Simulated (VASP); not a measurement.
# SiGe (P1) in VASP: single point with r2SCAN

Aim: the single point of SiGe with r2SCAN.

All numbers are computed with VASP 6.6.1; they aren't measurements. Logs are shortened: lines on timing, memory, paths and dates and some standing lists are left out, and cuts for length are marked.

## (1) The cell of the first run

The typed cell holds 4 atoms: a = 3.904 Å, b = 3.904 Å, c = 6.454 Å, α = 90.00°, β = 90.00°, γ = 120.00°.

## (2) Single point, r2SCAN (atoms moved at random)

The input, POSCAR:

```
SiGe
1.0
    3.9043776432      0.0000000000      0.0000000000
   -1.9521888216      3.3812902250      0.0000000000
    0.0000000000      0.0000000000      6.4536796672
Si Ge
2 2
Direct
    0.6616997849      0.3502298021      0.8763021863
    0.3171162881      0.6633246545      0.3833959320
    0.6743095121      0.3093476796      0.4897674121
    0.3468744149      0.6770978639      0.0005324696
```

The input, INCAR.step1:

```
  PREC = Accurate
  ENCUT = 550
  ISMEAR = 0
  SIGMA = 0.05
  LREAL = False
  LASPH = True
  NELM = 120
  NBANDS = 26
  GGA = PE
  ALGO = Normal
  EDIFF = 1E-5
  LWAVE = True
  LCHARG = False
  GGA_COMPAT = False
```

The input, INCAR.step2:

```
  PREC = Accurate
  ENCUT = 550
  EDIFF = 1E-6
  ISMEAR = 0
  SIGMA = 0.05
  LREAL = False
  LASPH = True
  NELM = 120
  ALGO = Normal
  ISIF = 2
  LWAVE = False
  LCHARG = False
  METAGGA = R2SCAN
  LMIXTAU = True
  NBANDS = 26
  ISTART = 1
  GGA_COMPAT = False
```

The input, KPOINTS:

```
regular mesh
0
Gamma
  6 6 4
```

Potentials or basis: VASP PAW PBE potentials, release 64 (Si, Ge_d).

On the command line:

```sh
cat potpaw_PBE.64/Si/POTCAR potpaw_PBE.64/Ge_d/POTCAR > POTCAR
cp INCAR.step1 INCAR
mpirun -np 1 vasp_std > vasp.out
cp INCAR.step2 INCAR
mpirun -np 1 vasp_std > vasp.out
```

OUTCAR:

```text
PREC = Accurate
   ENCUT = 550
   EDIFF = 1E-6
   ISMEAR = 0
   LREAL = False
   LASPH = True
   NELM = 120
   ISIF = 2
   METAGGA = R2SCAN
   ISTART = 1

 ion  position               nearest neighbor table
   1  0.662  0.350  0.876-   4 2.31   4 2.41   4 2.45   3 2.50
   2  0.317  0.663  0.383-   3 2.28   3 2.29   4 2.47   3 2.50
   3  0.674  0.309  0.490-   2 2.28   2 2.29   2 2.50   1 2.50
   4  0.347  0.677  0.001-   1 2.31   1 2.41   1 2.45   2 2.47

  LATTYP: Found a hexagonal cell.
 ALAT       =     3.9043776432
 C/A-ratio  =     1.6529342848

  Lattice vectors:

 A1 = (   3.9043776432,   0.0000000000,   0.0000000000)
 A2 = (  -1.9521888216,   3.3812902250,   0.0000000000)
 A3 = (   0.0000000000,   0.0000000000,   6.4536796672)

Analysis of symmetry for initial positions (statically):
=====================================================================
 Subroutine PRICEL returns:
 Original cell was already a primitive cell.

 Routine SETGRP: Setting up the symmetry group for a
 hexagonal supercell.

 Subroutine GETGRP returns: Found  1 space group operations
 (whereof  1 operations were pure point group operations)
 out of a pool of 24 trial point group operations.

The static configuration has the point symmetry C_1 .

Analysis of symmetry for dynamics (positions and initial velocities):
=====================================================================
 Subroutine PRICEL returns:
 Original cell was already a primitive cell.

 Routine SETGRP: Setting up the symmetry group for a
 hexagonal supercell.

 Subroutine GETGRP returns: Found  1 space group operations
 (whereof  1 operations were pure point group operations)
 out of a pool of 24 trial point group operations.

The dynamic configuration has the point symmetry C_1 .

 Subroutine INISYM returns: Found  1 space group operations
 (whereof  1 operations are pure point group operations),
 and found     1 'primitive' translations

----------------------------------------------------------------------------------------

                                     Primitive cell

  volume of cell :      85.2004

  direct lattice vectors                    reciprocal lattice vectors
     3.904377643  0.000000000  0.000000000     0.256122766  0.147872548  0.000000000
    -1.952188822  3.381290225  0.000000000     0.000000000  0.295745095  0.000000000
[... 83 lines left out ...]
   ISPIN  =      1    spin polarized calculation?
   LNONCOLLINEAR =      F non collinear calculations
   LSORBIT =      F    spin-orbit coupling
   LASPH  =      T    aspherical Exc in radial PAW
   ENCUT  =  550.0 eV  40.42 Ry    6.36 a.u.   7.47  7.47 12.34*2*pi/ulx,y,z
   NELM   =    120;   NELMIN=  2; NELMDL=  0     # of ELM steps
   EDIFF  = 0.1E-05   stopping-criterion for ELM
   LREAL  =      F    real-space projection
   EDIFFG = 0.1E-04   stopping-criterion for IOM
   NSW    =      0    number of steps for IOM
   IBRION =     -1    ionic relax: 0-MD 1-quasi-New 2-CG
   NFREE  =      0    steps in history (QN), initial steepest desc. (CG)
   ISIF   =      2    stress and relaxation
   ISYM   =      2    0-nonsym 1-usesym 2-fastsym
   POTIM  = 0.5000    time-step for ionic-motion
   TEBEG  =    0.0;   TEEND  =   0.0 temperature during run
   PSTRESS=    0.0 pullay stress
   NELECT =      36.0000    total number of electrons
   NUPDOWN=      -1.0000    fix difference up-down
   EMIN   =  10.00;   EMAX   =-10.00  energy-range for DOS
   EFERMI =   0.00;   METHOD = LEGACY
   ISMEAR =     0;   SIGMA  =   0.05  broadening in eV -4-tet -1-fermi 0-gaus
   EFERMI_NEDOS =   21; number of points for ismear=-14 and -15
   IALGO  =     38    algorithm
   IMIX   =      4    mixing-type and parameters
     AMIX     =   0.40;   BMIX     =  1.00
     AMIX_MAG =   1.60;   BMIX_MAG =  1.00
  volume/ion in A,a.u.               =      21.30       143.74
  Fermi-wavevector in a.u.,A,eV,Ry     =   1.228462  2.321457 20.532813  1.509119
  Thomas-Fermi vector in A             =   2.363387
   LORBIT       =      0    0 simple, 1 ext, 2 COOP (PROOUT), +10 PAW based schemes
   METAGGA = R2SCAN    functional components
   LHFCALC =     F    Hartree Fock is set to
   AEXX    =    0.0000 exact exchange contribution
   IVDW    =     0    specifies the selected vdW correction
   LEPSILON=     F    determine dielectric tensor
   LRPA    =     F    only Hartree local field effects (RPA)
 non-spin polarized calculation
 Gauss-broadening in eV      SIGMA  =   0.05
  energy-cutoff  :      550.00
  volume of cell :       85.20
 maximum number of plane-waves:      2539
 NGX is ok and might be reduce to    30
   NGX = 15   NGY = 15   NGZ = 25

 number of electron      36.0000013 magnetization

 Free energy of the ion-electron system (eV)
  ---------------------------------------------------
  ext. energy  EPLUGINS =         0.00000000
  ---------------------------------------------------
  free energy    TOTEN  =       -44.85929048 eV

  energy without entropy =      -44.85903470  energy(sigma->0) =      -44.85916259

 E-fermi :   5.8549     XC(G=0): -10.3742

 val. band max:        5.8222181762   @ k =   0.0000   0.0000   0.0000
 cond. band min:       5.8875265716   @ k =   0.5000   0.5000   0.0000
 fundamental gap:      0.0653083953
 Fermi energy:         5.8548719191

 k-point     1 :       0.0000    0.0000    0.0000
  band No.  band energies     occupation
      1     -19.8951      2.00000
      2     -19.8919      2.00000
      3     -19.8769      2.00000
      4     -19.8522      2.00000
      5     -19.8510      2.00000
      6     -19.6738      2.00000
[... 685 lines left out ...]
     25      10.9122      0.00000
     26      11.9815      0.00000

 [... further k-points ...]
[... 5 lines left out ...]
  --------------------------------------------------------------------------------------
  -------------------------------------------------------------------------------------
  Total        0.7617143      1.6041932     -1.2203988      0.5541833      0.4778639     -1.1398018
  in kB       14.3238909     30.1665465    -22.9493655     10.4213104      8.9861389    -21.4337541
  external PRESSURE =       7.1803573 kB  Pullay stress =       0.0000000 kB

 VOLUME and BASIS-vectors are now :
 -----------------------------------------------------------------------------
  energy-cutoff  :      550.00
  volume of cell :       85.20
      direct lattice vectors                 reciprocal lattice vectors
     3.904377643  0.000000000  0.000000000     0.256122766  0.147872548  0.000000000
    -1.952188822  3.381290225  0.000000000     0.000000000  0.295745095  0.000000000
     0.000000000  0.000000000  6.453679667     0.000000000  0.000000000  0.154950362

 POSITION                                       TOTAL-FORCE (eV/Angst)
 -----------------------------------------------------------------------------------
      1.89981      1.18423      5.65537         1.193458     -0.465505     -0.545347
     -0.05679      2.24289      2.47431         1.668622     -0.754287     -1.238496
      2.02885      1.04599      3.16080        -1.691901      0.874513      1.385532
      0.03251      2.28946      0.00344        -1.170179      0.345278      0.398312
 -----------------------------------------------------------------------------------
    total drift:                                0.003728      0.002462     -0.016414

  FREE ENERGIE OF THE ION-ELECTRON SYSTEM (eV)
  ---------------------------------------------------
  free  energy   TOTEN  =       -44.8592904773 eV

  energy  without entropy=      -44.8590347043  energy(sigma->0) =      -44.85916259
```

OUTCAR.step1:

```text
PREC = Accurate
   ENCUT = 550
   ISMEAR = 0
   LREAL = False
   LASPH = True
[... 925 lines left out ...]
      1.89981      1.18423      5.65537         1.150495     -0.444905     -0.542221
     -0.05679      2.24289      2.47431         1.595684     -0.726563     -1.162904
      2.02885      1.04599      3.16080        -1.619406      0.829302      1.315283
      0.03251      2.28946      0.00344        -1.126772      0.342166      0.389841
 -----------------------------------------------------------------------------------
    total drift:                               -0.000032      0.000071      0.000426

  FREE ENERGIE OF THE ION-ELECTRON SYSTEM (eV)
  ---------------------------------------------------
  free  energy   TOTEN  =       -19.4099077448 eV

  energy  without entropy=      -19.4095722223  energy(sigma->0) =      -19.40973998
```

It took 15 min on 1 thread of Oxide Virtual Turin-like, shared host; peak memory 0.28 GiB.

Results:

```yaml
Free_energy: -44.8593 eV
Pressure: 0.7 GPa
Largest_force: 2.355 eV/Å
Band_gap_on_the_k_mesh: 0.07 eV (least direct gap 0.26 eV)
```

Forces in eV/Å, atoms in the order of the input:
```
Si   1.193 -0.466 -0.545
Si   1.669 -0.754 -1.238
Ge  -1.692  0.875  1.386
Ge  -1.170  0.345  0.398
```

Stress tensor (GPa, compression positive):
```
 1.43  1.04 -2.14
 1.04  3.02  0.90
-2.14  0.90 -2.29
```

Levels at points of the mesh, in eV from the valence-band top:
| k point | band 15 | band 16 | band 17 | band 18 | band 19 | band 20 | band 21 | band 22 |
| --- | --- | --- | --- | --- | --- | --- | --- | --- |
| (0.00, 0.00, 0.00) | -1.95 | -0.62 | -0.46 | 0.00 | 0.26 | 1.45 | 1.73 | 2.03 |
| (0.50, 0.00, 0.00) | -5.06 | -3.68 | -3.27 | -2.09 | 0.21 | 1.87 | 3.33 | 3.52 |
| (0.00, 0.50, 0.00) | -5.04 | -3.66 | -3.33 | -2.04 | 0.21 | 1.91 | 3.23 | 3.60 |
| (0.50, 0.50, 0.00) | -5.15 | -3.90 | -3.12 | -2.14 | 0.07 | 1.91 | 3.36 | 3.53 |
| (0.00, 0.00, 0.50) | -2.21 | -1.54 | -1.05 | -0.95 | 0.83 | 1.26 | 2.25 | 2.72 |
| (0.50, 0.00, 0.50) | -3.28 | -3.11 | -2.80 | -2.65 | 0.52 | 0.65 | 1.53 | 1.67 |
| (0.00, 0.50, 0.50) | -3.29 | -3.12 | -2.69 | -2.63 | 0.55 | 0.62 | 1.56 | 1.61 |
| (0.50, 0.50, 0.50) | -3.56 | -3.00 | -2.85 | -2.75 | 0.35 | 0.85 | 1.25 | 2.02 |

Caveat: the cell differs from its parent crystal (atoms moved at random); the stress differs along the axes, from -2 to 3 GPa; semilocal functionals underestimate gaps, and a narrow one can read as zero; the PAW data sets were made with another functional, which shifts forces and pressure a little. A k mesh can miss the band edges.
